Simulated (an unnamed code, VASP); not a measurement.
# Se in two plane-wave programs

Wanted: the spread between two codes on one cell, functional and k mesh. The cell is taken from a series of VASP runs on this material, whose earlier steps may have relaxed, scaled or displaced it; both programs get it as it stands. Other levels of theory on this material are compared in a session of their own.

Method: plane waves, with VASP 6.6.1 beside it; band structure at PBE, spin-orbit coupling, in the unnamed code.

## (1) The structure

Symmetry: P3_221, No. 154, trigonal system. The conventional cell has a = 4.355 Å, b = 4.355 Å, c = 4.949 Å, α = 90.00°, β = 90.00°, γ = 120.00°. Nearest to Se lie 2 Se at 2.41 Å.

Structure file:

```xyz
3
Lattice="4.3552 0.0000 0.0000 -2.1776 3.7717 0.0000 0.0000 0.0000 4.9494" Properties=species:S:1:pos:R:3 pbc="T T T"
Se    1.0146    0.0000    0.8249
Se   -0.5073    0.8787    4.1245
Se    1.6703    2.8930    2.4747
```

## (2) VASP: band structure, PBE, spin-orbit coupling

The same path points are solved in both programs, so levels can be compared one by one.

Lines of VASP's logs that name or quote its potential files are left out.

INCAR

```
SYSTEM = Se
PREC = Accurate
ENCUT = 400
EDIFF = 1E-06
NELM = 100
ISMEAR = 0
SIGMA = 0.02
LREAL = .FALSE.
ALGO = Normal
GGA = PE
LNONCOLLINEAR = .TRUE.
MAGMOM = 0 0 0 0 0 0 0 0 0
NBANDS = 30
GGA_COMPAT = .FALSE.
LASPH = .TRUE.
LSORBIT = .TRUE.
LORBIT = 11
LWAVE = .FALSE.
LCHARG = .FALSE.
KPAR = 4
ISIF = 2
```

POSCAR

```
Se
1.0
    4.3551700620      0.0000000000      0.0000000000
   -2.1775850310      3.7716879110      0.0000000000
    0.0000000000      0.0000000000      4.9494500000
Se
3
Direct
    0.2329604053      0.0000000000      0.1666666670
    0.0000000000      0.2329604053      0.8333333330
    0.7670395947      0.7670395947      0.5000000000
```

KPOINTS

```
Automatic mesh
0
Gamma
8 8 6
0 0 0
```

KPOINTS_OPT

```
Line mode
16
Line-mode
Reciprocal
  0.00000000   0.00000000   0.00000000 GAMMA
  0.50000000   0.00000000   0.00000000 M

  0.50000000   0.00000000   0.00000000 M
  0.33333333   0.33333333   0.00000000 K

  0.33333333   0.33333333   0.00000000 K
  0.00000000   0.00000000   0.00000000 GAMMA

  0.00000000   0.00000000   0.00000000 GAMMA
  0.00000000   0.00000000   0.50000000 A

  0.00000000   0.00000000   0.50000000 A
  0.50000000   0.00000000   0.50000000 L

  0.50000000   0.00000000   0.50000000 L
  0.33333333   0.33333333   0.50000000 H

  0.33333333   0.33333333   0.50000000 H
  0.00000000   0.00000000   0.50000000 A

  0.50000000   0.00000000   0.50000000 L
  0.50000000   0.00000000   0.00000000 M

  0.33333333   0.33333333   0.00000000 K
  0.33333333   0.33333333   0.50000000 H
```

Potentials, in the order of the species: Se (PBE family, release 64).

On the command line:

```console
> mpirun -np 4 vasp_ncl
```

Numbers of over 12 decimals in the logs are rounded to 6 here.

Output:

```text
[banner, memory and clock lines left out]
running    4 mpi-ranks, on    1 nodes
 distrk:  each k-point on    1 cores,    4 groups
 distr:  one band on    1 cores,    1 groups

 POSCAR found type information on POSCAR Se
 POSCAR found :  1 types and       3 ions
 LDA part: xc-table for (Slater+PW92), standard interpolation
 POSCAR, INCAR and KPOINTS ok, starting setup
 FFT: planning ... GRIDC
 FFT: planning ... GRID_SOFT
 FFT: planning ... GRID
 WAVECAR not read
 entering main loop
       N       E                     dE             d eps       ncg     rms          rms(c)
DAV:   1     0.789828093648E+02    0.78983E+02   -0.62005E+03  4440   0.816E+02
DAV:   2    -0.435824300493E+01   -0.83341E+02   -0.80024E+02  5804   0.159E+02
DAV:   3    -0.105663563303E+02   -0.62081E+01   -0.61550E+01  5528   0.464E+01
DAV:   4    -0.106262366667E+02   -0.59880E-01   -0.59837E-01  5372   0.536E+00
DAV:   5    -0.106267271701E+02   -0.49050E-03   -0.49047E-03  5472   0.484E-01    0.672E+00
DAV:   6    -0.105716717501E+02    0.55055E-01   -0.33235E-02  5238   0.122E+00    0.415E+00
DAV:   7    -0.105523915906E+02    0.19280E-01   -0.65022E-02  5148   0.166E+00    0.842E-01
DAV:   8    -0.105526020364E+02   -0.21045E-03   -0.47147E-03  5144   0.422E-01    0.175E-01
DAV:   9    -0.105523027082E+02    0.29933E-03   -0.11772E-03  5016   0.216E-01    0.738E-02
DAV:  10    -0.105524283207E+02   -0.12561E-03   -0.27523E-04  5144   0.996E-02    0.229E-02
DAV:  11    -0.105524387079E+02   -0.10387E-04   -0.77937E-06  5520   0.188E-02    0.940E-03
DAV:  12    -0.105524425108E+02   -0.38029E-05   -0.31393E-06  5028   0.119E-02    0.397E-03
DAV:  13    -0.105524432760E+02   -0.76520E-06   -0.60426E-07  3574   0.507E-03
   1 F= -.10552443E+02 E0= -.10552443E+02  d E =-.828241E-15  mag=    -0.0000    -0.0000    -0.0000
 Start KPOINTS_OPT (optional k-point list driver)
k-point batch [1-74\144]
       N       E                     dE             ncg
DAV:   1     0.217557444969E+04   -0.15212E+05     4440
DAV:   2    -0.420056016407E+04   -0.63761E+04     5820
DAV:   3    -0.469228695264E+04   -0.49173E+03     5544
DAV:   4    -0.469732497388E+04   -0.50380E+01     5212
DAV:   5    -0.469736598634E+04   -0.41012E-01     5272
DAV:   6    -0.469736659556E+04   -0.60922E-03     5352
DAV:   7    -0.469736660657E+04   -0.11006E-04     5028
DAV:   8    -0.469736660685E+04   -0.27713E-06     3500
k-point batch [75-144\144]
       N       E                     dE             ncg
DAV:   1     0.302707263468E+04   -0.30031E+05     4200
DAV:   2    -0.271696095553E+04   -0.57440E+04     5666
DAV:   3    -0.313786480667E+04   -0.42090E+03     5174
DAV:   4    -0.314203297771E+04   -0.41682E+01     5010
DAV:   5    -0.314206947135E+04   -0.36494E-01     5078
DAV:   6    -0.314207005451E+04   -0.58316E-03     5218
DAV:   7    -0.314207006419E+04   -0.96784E-05     4790
DAV:   8    -0.314207006447E+04   -0.28474E-06     3356
```

OUTCAR, selected parts (step 2):

```text
ion  position               nearest neighbor table
   1  0.233  0.000  0.167-   3 2.41   2 2.41
   2  0.000  0.233  0.833-   3 2.41   1 2.41
   3  0.767  0.767  0.500-   2 2.41   1 2.41

  LATTYP: Found a hexagonal cell.
 ALAT       =     4.3551700620
 C/A-ratio  =     1.1364538995

 Subroutine GETGRP returns: Found  6 space group operations
 (whereof  2 operations were pure point group operations)

The static configuration has the point symmetry C_2 .
 The point group associated with its full space group is D_3 .

 Found     74 irreducible k-points:

   k-points           NKPTS =     74   k-points in BZ     NKDIM =     74   number of bands    NBANDS=     30

   dimension x,y,z NGX =    28 NGY =   28 NGZ =   32
   dimension x,y,z NGXF=    56 NGYF=   56 NGZF=   64

   ENCUT  =  400.0 eV  29.40 Ry    5.42 a.u.   7.10  7.10  8.07*2*pi/ulx,y,z

   NELECT =      18.0000    total number of electrons

 k-points in reciprocal lattice and weights: Automatic mesh
   0.00000000  0.00000000  0.00000000       0.003
   0.12500000  0.00000000  0.00000000       0.016
   0.25000000  0.00000000  0.00000000       0.016
   0.37500000  0.00000000  0.00000000       0.016
   0.50000000  0.00000000  0.00000000       0.008
   0.12500000  0.12500000  0.00000000       0.008
  -0.12500000 -0.12500000  0.00000000       0.008
   0.25000000  0.12500000  0.00000000       0.016
  -0.25000000 -0.12500000  0.00000000       0.016
[...]
0.37500000  0.25000000  0.50000000       0.008
  -0.37500000 -0.25000000  0.50000000       0.008

 average (electrostatic) potential at core
       1 -56.1094       2 -56.1094       3 -56.1094

 E-fermi :   2.8679

 k-point     1 :       0.0000    0.0000    0.0000
  band No.  band energies     occupation
    ...
     14       0.7356      1.00000
     15       0.7492      1.00000
     16       0.7492      1.00000
     17       2.2628      1.00000
     18       2.2628      1.00000
     19       4.3743      0.00000
     20       4.3743      0.00000
     21       4.5435      0.00000
     22       4.5435      0.00000
     23       4.7169      0.00000
    ...

 k-point     2 :       0.1250    0.0000    0.0000
  band No.  band energies     occupation
    ...
     14       0.8125      1.00000
     15       1.0536      1.00000
     16       1.0741      1.00000
     17       2.1703      1.00000
     18       2.1813      1.00000
     19       4.3190      0.00000
     20       4.3552      0.00000
     21       4.4579      0.00000
     22       4.4975      0.00000
     23       4.7981      0.00000
    ...

 k-point     3 :       0.2500    0.0000    0.0000
  band No.  band energies     occupation
    ...
     14       0.8316      1.00000
     15       1.1152      1.00000
     16       1.2214      1.00000
     17       1.8999      1.00000
     18       1.9374      1.00000
     19       4.4351      0.00000
     20       4.4635      0.00000
     21       4.5489      0.00000
     22       4.5816      0.00000
     23       5.2913      0.00000
    ...

  Total        0.4242126      0.4242126      1.2380700      0.0000000      0.0000000     -0.0000000
  in kB        8.3598096      8.3598096     24.3982110      0.0000000      0.0000000     -0.0000000
  external PRESSURE =      13.7059434 kB  Pullay stress =       0.0000000 kB

  energy-cutoff  :      400.00
  volume of cell :       81.30
      direct lattice vectors                 reciprocal lattice vectors
     4.355170062  0.000000000  0.000000000     0.229612159  0.132566642  0.000000000
    -2.177585031  3.771687911  0.000000000     0.000000000  0.265133283  0.000000000
     0.000000000  0.000000000  4.949450000     0.000000000  0.000000000  0.202042651

 POSITION                                       TOTAL-FORCE (eV/Angst)
 -----------------------------------------------------------------------------------
      1.01458      0.00000      0.82491         0.006646      0.000000      0.000000
     -0.50729      0.87865      4.12454        -0.003323      0.005755     -0.000000
      1.67029      2.89303      2.47472        -0.003323     -0.005755     -0.000000
 -----------------------------------------------------------------------------------
    total drift:                                0.000002      0.000003      0.000000

  FREE ENERGIE OF THE ION-ELECTRON SYSTEM (eV)
  ---------------------------------------------------
  free  energy   TOTEN  =       -10.5524432760 eV

  energy  without entropy=      -10.5524432760  energy(sigma->0) =      -10.55244328

 Spin-Orbit-Coupling matrix elements
 Ion:    1  E_soc:     -0.0457072
 Ion:    2  E_soc:     -0.0457072
 Ion:    3  E_soc:     -0.0457072

 total charge
# of ion       s       p       d       tot
------------------------------------------
    1        1.515   2.162   0.053   3.730
    2        1.515   2.162   0.053   3.730
    3        1.515   2.162   0.053   3.730
--------------------------------------------------
tot          4.545   6.487   0.160  11.191

 magnetization (x)
# of ion       s       p       d       tot
------------------------------------------
    1        0.000   0.000  -0.000   0.000
    2       -0.000  -0.000   0.000  -0.000
    3       -0.000  -0.000   0.000  -0.000
--------------------------------------------------
tot          0.000  -0.000   0.000   0.000

 magnetization (y)
# of ion       s       p       d       tot
------------------------------------------
    1       -0.000  -0.000   0.000  -0.000
    2        0.000   0.000  -0.000   0.000
    3       -0.000  -0.000   0.000  -0.000
--------------------------------------------------
tot         -0.000  -0.000   0.000  -0.000

 magnetization (z)
# of ion       s       p       d       tot
------------------------------------------
    1       -0.000  -0.000  -0.000  -0.000
    2        0.000  -0.000   0.000   0.000
    3       -0.000   0.000   0.000  -0.000
--------------------------------------------------
tot          0.000  -0.000  -0.000  -0.000

[... 3 further parts left out ...]
```

The run ends at a pressure of 1.37 GPa, with forces up to 0.0066 eV/Å.

(Continued in part 2 of 2.)

[Lines on the potential files, build, host, timing and source positions are cut from VASP's logs without a mark.]

[Logs are printed without paths, hosts, clocks, repeated set-up lines and the standing remarks that a program may print on its own settings, such as how far it seeks lower states.]

[Hosts, paths, dates, database ids (printed as entryN), source tags and the programs' standing remarks are cut or masked in the printed files.]
